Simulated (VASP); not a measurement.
# Al2Pd (Fm-3m) in VASP: further runs

One crystal, Al2Pd, is run at these levels: PBEsol; tasks: single point.

Program: VASP 6.6.1. These are calculated values, not measurements. Logs are shortened: lines on timing, memory, paths and dates and some standing lists are left out, and cuts for length are marked.

## 1. The structure

Symmetry: Fm-3m, No. 225, cubic system. The conventional cell has a = 5.899 Å, b = 5.899 Å, c = 5.899 Å, α = 90.00°, β = 90.00°, γ = 90.00°. Al (site symmetry -43m) is surrounded by 4 Pd at 2.55 Å. Pd (site symmetry m-3m) is surrounded by 8 Al at 2.55 Å.

The cell comes from a database or a generator and needn't be the stable form of this composition.

## 2. Single point, PBEsol

INCAR reads:

```
PREC = Accurate
ENCUT = 520
EDIFF = 1E-7
ISMEAR = -1
SIGMA = 0.1
LREAL = F
LASPH = T
NELM = 60
ALGO = Normal
ISIF = 2
LWAVE = F
LCHARG = F
GGA = PS
NBANDS = 15
```

KPOINTS reads:

```
Automatic mesh
0
Gamma
  9 9 9
```

POSCAR reads:

```
Al2Pd
1.0
    0.0000000000      2.9495360000      2.9495360000
    2.9495360000      0.0000000000      2.9495360000
    2.9495360000      2.9495360000      0.0000000000
Al Pd
2 1
Direct
    0.2500000000      0.2500000000      0.2500000000
    0.7500000000      0.7500000000      0.7500000000
    0.0000000000      0.0000000000      0.0000000000
```

Potentials or basis: VASP PAW PBE potentials, release 64 (Al, Pd).

Command:

```
$ cat potpaw_PBE.64/Al/POTCAR potpaw_PBE.64/Pd/POTCAR > POTCAR
$ mpirun -np 1 vasp_std > vasp.out
```

OUTCAR:

```text
PREC = Accurate
   ENCUT = 520
   EDIFF = 1E-7
   ISMEAR = -1
   LREAL = F
   LASPH = T
   NELM = 60
   ISIF = 2
   GGA = PS

 ion  position               nearest neighbor table
   1  0.250  0.250  0.250-   3 2.55   3 2.55   3 2.55   3 2.55   2 2.95   2 2.95   2 2.95   2 2.95
                             2 2.95   2 2.95
   2  0.750  0.750  0.750-   3 2.55   3 2.55   3 2.55   3 2.55   1 2.95   1 2.95   1 2.95   1 2.95
                             1 2.95   1 2.95
   3  0.000  0.000  0.000-   2 2.55   2 2.55   2 2.55   1 2.55   2 2.55   1 2.55   1 2.55   1 2.55

  LATTYP: Found a face centered cubic cell.
 ALAT       =     5.8990720000

  Lattice vectors:

 A1 = (   0.0000000000,   2.9495360000,   2.9495360000)
 A2 = (   2.9495360000,   0.0000000000,   2.9495360000)
 A3 = (   2.9495360000,   2.9495360000,   0.0000000000)

Analysis of symmetry for initial positions (statically):
[... 33 lines left out ...]
                                     Primitive cell

  volume of cell :      51.3205

  direct lattice vectors                    reciprocal lattice vectors
     0.000000000  2.949536000  2.949536000    -0.169518189  0.169518189  0.169518189
     2.949536000  0.000000000  2.949536000     0.169518189 -0.169518189  0.169518189
     2.949536000  2.949536000  0.000000000     0.169518189  0.169518189 -0.169518189

  length of vectors
     4.171273814  4.171273814  4.171273814     0.293614116  0.293614116  0.293614116

  position of ions in fractional coordinates (direct lattice)
     0.250000000  0.250000000  0.250000000
     0.750000000  0.750000000  0.750000000
     0.000000000  0.000000000  0.000000000

  ion indices of the primitive-cell ions
   primitive index   ion index
                 1           1
                 2           2
                 3           3

----------------------------------------------------------------------------------------

 KPOINTS: Automatic mesh

Automatic generation of k-mesh.
 Grid dimensions read from file:
 generate k-points for:    9    9    9

 Generating k-lattice:

  Cartesian coordinates                     Fractional coordinates (reciprocal lattice)
    -0.018835354  0.018835354  0.018835354     0.111111111  0.000000000  0.000000000
     0.018835354 -0.018835354  0.018835354     0.000000000  0.111111111  0.000000000
     0.018835354  0.018835354 -0.018835354     0.000000000  0.000000000  0.111111111

  Length of vectors
     0.032623791  0.032623791  0.032623791

  Shift w.r.t. Gamma in fractional coordinates (k-lattice)
     0.000000000  0.000000000  0.000000000

 Subroutine IBZKPT returns following result:
 ===========================================

 Found     35 irreducible k-points:

 Following reciprocal coordinates:
            Coordinates               Weight
  0.000000  0.000000  0.000000      1.000000
  0.111111  0.000000  0.000000      8.000000
  0.222222  0.000000  0.000000      8.000000
  0.333333  0.000000  0.000000      8.000000
  0.444444  0.000000  0.000000      8.000000
  0.111111  0.111111  0.000000      6.000000
[... 16 lines left out ...]
 -0.333333  0.333333  0.000000     12.000000
  0.444444  0.444444  0.000000      6.000000
 [... further k-points ...]
   k-points           NKPTS =     35   k-points in BZ     NKDIM =     35   number of bands    NBANDS=     15
   number of dos      NEDOS =    301   number of ions     NIONS =      3
   total plane-waves  NPLWV =  32768
   dimension x,y,z NGX =    32 NGY =   32 NGZ =   32
   dimension x,y,z NGXF=    64 NGYF=   64 NGZF=   64
   ions per type =               2   1
   NGX,Y,Z   is equivalent  to a cutoff of  12.75, 12.75, 12.75 a.u.
   NGXF,Y,Z  is equivalent  to a cutoff of  25.51, 25.51, 25.51 a.u.
 SYSTEM =  unknown system
   PREC   = accura    normal or accurate (medium, high low for compatibility)
   ISTART =      0    job   : 0-new  1-cont  2-samecut
   ICHARG =      2    charge: 1-file 2-atom 10-const
   ISPIN  =      1    spin polarized calculation?
   LNONCOLLINEAR =      F non collinear calculations
   LSORBIT =      F    spin-orbit coupling
   LASPH  =      T    aspherical Exc in radial PAW
   ENCUT  =  520.0 eV  38.22 Ry    6.18 a.u.   7.76  7.76  7.76*2*pi/ulx,y,z
   NELM   =     60;   NELMIN=  2; NELMDL= -5     # of ELM steps
   EDIFF  = 0.1E-06   stopping-criterion for ELM
   LREAL  =      F    real-space projection
   EDIFFG = 0.1E-05   stopping-criterion for IOM
   NSW    =      0    number of steps for IOM
   IBRION =     -1    ionic relax: 0-MD 1-quasi-New 2-CG
   NFREE  =      0    steps in history (QN), initial steepest desc. (CG)
   ISIF   =      2    stress and relaxation
   ISYM   =      2    0-nonsym 1-usesym 2-fastsym
   POTIM  = 0.5000    time-step for ionic-motion
   TEBEG  =    0.0;   TEEND  =   0.0 temperature during run
   PSTRESS=    0.0 pullay stress
   NELECT =      16.0000    total number of electrons
   NUPDOWN=      -1.0000    fix difference up-down
   EMIN   =  10.00;   EMAX   =-10.00  energy-range for DOS
   EFERMI =   0.00;   METHOD = LEGACY
   ISMEAR =    -1;   SIGMA  =   0.10  broadening in eV -4-tet -1-fermi 0-gaus
   EFERMI_NEDOS =   21; number of points for ismear=-14 and -15
   IALGO  =     38    algorithm
   IMIX   =      4    mixing-type and parameters
     AMIX     =   0.40;   BMIX     =  1.00
     AMIX_MAG =   1.60;   BMIX_MAG =  1.00
  volume/ion in A,a.u.               =      17.11       115.44
  Fermi-wavevector in a.u.,A,eV,Ry     =   1.110072  2.097732 16.765911  1.232260
  Thomas-Fermi vector in A             =   2.246619
   LORBIT       =      0    0 simple, 1 ext, 2 COOP (PROOUT), +10 PAW based schemes
   GGA     = PS    functional components
   LHFCALC =     F    Hartree Fock is set to
   AEXX    =    0.0000 exact exchange contribution
   IVDW    =     0    specifies the selected vdW correction
   LEPSILON=     F    determine dielectric tensor
   LRPA    =     F    only Hartree local field effects (RPA)
 non-spin polarized calculation
  energy-cutoff  :      520.00
  volume of cell :       51.32
 maximum number of plane-waves:      1411
   NGX = 15   NGY = 15   NGZ = 15

 number of electron      16.0000003 magnetization

 Free energy of the ion-electron system (eV)
  ---------------------------------------------------
  ext. energy  EPLUGINS =         0.00000000
  ---------------------------------------------------
  free energy    TOTEN  =       -16.00701948 eV

  energy without entropy =      -15.97396041  energy(sigma->0) =      -15.99048994

 E-fermi :   7.5868     XC(G=0): -10.7366

 val. band max:        7.5867590858   @ k =   0.3333   0.2222   0.1111
 cond. band min:       7.7339876170   @ k =  -0.4444   0.2222   0.0000
 fundamental gap:      0.1472285312
 Fermi energy:         7.5868459391

 k-point     1 :       0.0000    0.0000    0.0000
  band No.  band energies     occupation
      1      -2.0085      2.00000
      2       2.7421      2.00000
      3       2.7421      2.00000
      4       2.7421      2.00000
      5       3.8603      2.00000
      6       3.8603      2.00000
      7      10.7706      0.00000
      8      11.5791      0.00000
      9      11.5791      0.00000
     10      11.5791      0.00000
     11      12.1225      0.00000
     12      12.1225      0.00000
     13      12.1225      0.00000
     14      14.0936      0.00000
     15      14.0936      0.00000

 k-point     2 :       0.1111    0.0000    0.0000
  band No.  band energies     occupation
      1      -1.8443      2.00000
      2       2.6550      2.00000
      3       2.7895      2.00000
      4       2.7895      2.00000
      5       3.8460      2.00000
      6       3.8460      2.00000
      7       9.4468      0.00000
      8      10.8838      0.00000
      9      10.8838      0.00000
     10      11.0706      0.00000
     11      12.9151      0.00000
     12      12.9151      0.00000
     13      13.5709      0.00000
     14      13.5709      0.00000
     15      13.6300      0.00000

 k-point     3 :       0.2222    0.0000    0.0000
  band No.  band energies     occupation
      1      -1.3643      2.00000
      2       2.4298      2.00000
      3       2.8979      2.00000
      4       2.8979      2.00000
      5       3.8380      2.00000
      6       3.8380      2.00000
      7       7.2960      1.89656
      8      10.0464      0.00000
      9      10.0464      0.00000
     10      11.3766      0.00000
     11      12.6899      0.00000
     12      12.6899      0.00000
     13      13.2409      0.00000
     14      14.2932      0.00000
     15      14.2932      0.00000

 k-point     4 :       0.3333    0.0000    0.0000
  band No.  band energies     occupation
      1      -0.6200      2.00000
      2       2.1141      2.00000
      3       2.9845      2.00000
      4       2.9845      2.00000
      5       3.9016      2.00000
      6       3.9016      2.00000
      7       5.4806      2.00000
      8       9.3080      0.00000
      9       9.3080      0.00000
     10      11.5225      0.00000
     11      12.2086      0.00000
     12      12.2086      0.00000
     13      12.9951      0.00000
     14      15.7414      0.00000
     15      15.7414      0.00000
[... 307 lines left out ...]
 k-point    22 :      -0.4444    0.3333    0.0000
  band No.  band energies     occupation
      1       1.3817      2.00000
      2       1.7911      2.00000
      3       2.5731      2.00000
      4       3.5691      2.00000
      5       4.0083      2.00000
      6       4.1302      2.00000
      7       4.1772      2.00000
      8       5.7885      2.00000
      9       6.9122      1.99765
     10      10.2278      0.00000
     11      12.5566      0.00000
     12      14.3602      0.00000
     13      16.0324      0.00000
     14      17.5525      0.00000
     15      17.8136      0.00000

 k-point    23 :      -0.3333    0.3333    0.0000
  band No.  band energies     occupation
      1       1.2097      2.00000
      2       1.8849      2.00000
      3       2.6520      2.00000
      4       3.5211      2.00000
      5       3.7498      2.00000
      6       3.7933      2.00000
      7       4.8551      2.00000
      8       5.3423      2.00000
      9       7.5416      1.22244
     10      10.4193      0.00000
     11      13.6885      0.00000
     12      14.3059      0.00000
     13      15.3424      0.00000
     14      16.3447      0.00000
     15      16.5888      0.00000

 k-point    24 :       0.4444    0.4444    0.0000
  band No.  band energies     occupation
      1       1.2318      2.00000
      2       1.8518      2.00000
      3       2.4849      2.00000
      4       3.6976      2.00000
      5       3.6976      2.00000
      6       4.2210      2.00000
      7       4.9936      2.00000
      8       6.2500      2.00000
      9       6.2500      2.00000
     10       9.7681      0.00000
     11      10.6933      0.00000
     12      15.9274      0.00000
     13      17.6662      0.00000
     14      17.6662      0.00000
     15      18.6419      0.00000

 [... further k-points ...]

------------------------ aborting loop because EDIFF is reached ----------------------------------------

  FORCE on cell =-STRESS in cart. coord.  units (eV):
  Direction    XX          YY          ZZ          XY          YZ          ZX
  --------------------------------------------------------------------------------------
  -------------------------------------------------------------------------------------
  Total       -0.2047933     -0.2047933     -0.2047933     -0.0000000      0.0000000     -0.0000000
  in kB       -6.3934503     -6.3934503     -6.3934503     -0.0000000      0.0000000     -0.0000000
  external PRESSURE =      -6.3934503 kB  Pullay stress =       0.0000000 kB

 VOLUME and BASIS-vectors are now :
 -----------------------------------------------------------------------------
  energy-cutoff  :      520.00
  volume of cell :       51.32
      direct lattice vectors                 reciprocal lattice vectors
     0.000000000  2.949536000  2.949536000    -0.169518189  0.169518189  0.169518189
     2.949536000  0.000000000  2.949536000     0.169518189 -0.169518189  0.169518189
     2.949536000  2.949536000  0.000000000     0.169518189  0.169518189 -0.169518189

 POSITION                                       TOTAL-FORCE (eV/Angst)
 -----------------------------------------------------------------------------------
      1.47477      1.47477      1.47477         0.000000      0.000000     -0.000000
      4.42430      4.42430      4.42430        -0.000000     -0.000000      0.000000
      0.00000      0.00000      0.00000         0.000000     -0.000000     -0.000000
 -----------------------------------------------------------------------------------
    total drift:                                0.000000     -0.000000      0.000000

  FREE ENERGIE OF THE ION-ELECTRON SYSTEM (eV)
  ---------------------------------------------------
  free  energy   TOTEN  =       -16.0070194788 eV

  energy  without entropy=      -15.9739604060  energy(sigma->0) =      -15.99048994
```

Run time: 37 s. Hardware: 1 thread of Intel Xeon 8259CL, shared host; peak memory 0.19 GiB.

What came out:

```
Free energy            : -16.0070 eV
Pressure               : -0.6 GPa
Band gap on the k mesh : none (metal or under the smearing width)
```

Levels at points of the mesh, in eV from the Fermi level:
```tsv
k point	band 4	band 5	band 6	band 7	band 8	band 9	band 10	band 11	band 12	band 13
(0.00, 0.00, 0.00)	-4.84	-3.73	-3.73	3.18	3.99	3.99	3.99	4.54	4.54	4.54
```

Caveat: the PAW data sets were made with another functional, which shifts forces and pressure a little.

## 3. Single point, PBEsol

This run uses another cell than the first one, of 17.45 Å³/atom, 1.020 times its volume.

INCAR reads:

```
ALGO     = Normal         # electronic algorithm
EDIFF    = 1E-6           # SCF threshold, eV
ENCUT    = 520            # plane-wave cutoff, eV
GGA      = PS             # functional
ISIF     = 2              # what is computed and relaxed
ISMEAR   = -1             # smearing method
LASPH    = True           # aspherical terms in the spheres
LCHARG   = False          # write CHGCAR
LREAL    = False          # projectors in reciprocal space
LWAVE    = False          # write WAVECAR
NBANDS   = 15             # bands
NELM     = 60             # most SCF steps
PREC     = Accurate       # precision mode
SIGMA    = 0.1            # smearing width, eV
```

KPOINTS reads:

```
k-points
0
Gamma
  9 9 9
```

POSCAR reads:

```
Al2Pd
1.0
    0.0000000000      2.9690699203      2.9690699203
    2.9690699203      0.0000000000      2.9690699203
    2.9690699203      2.9690699203      0.0000000000
Al Pd
2 1
Direct
    0.2500000000      0.2500000000      0.2500000000
    0.7500000000      0.7500000000      0.7500000000
    0.0000000000      0.0000000000      0.0000000000
```

Potentials or basis: VASP PAW PBE potentials, release 64 (Al, Pd).

Command:

```
$ cat potpaw_PBE.64/Al/POTCAR potpaw_PBE.64/Pd/POTCAR > POTCAR
$ mpirun -np 1 vasp_std > vasp.out
```

Run time: 35 s. Hardware: 1 thread of Intel Xeon 8259CL, shared host; peak memory 0.18 GiB.

The run converged. Its results:

```
Free energy            : -15.9959 eV
Pressure               : -2.8 GPa
Band gap on the k mesh : none (metal or under the smearing width)
```

Levels at points of the mesh, in eV from the Fermi level:
```csv
k point,band 6,band 7,band 8,band 9,band 10,band 11
"(0.00, 0.00, 0.00)",-3.65,3.02,3.98,3.98,3.98,4.44
```

Caveat: the PAW data sets were made with another functional, which shifts forces and pressure a little.

(Part 1 of 2 ends here.)
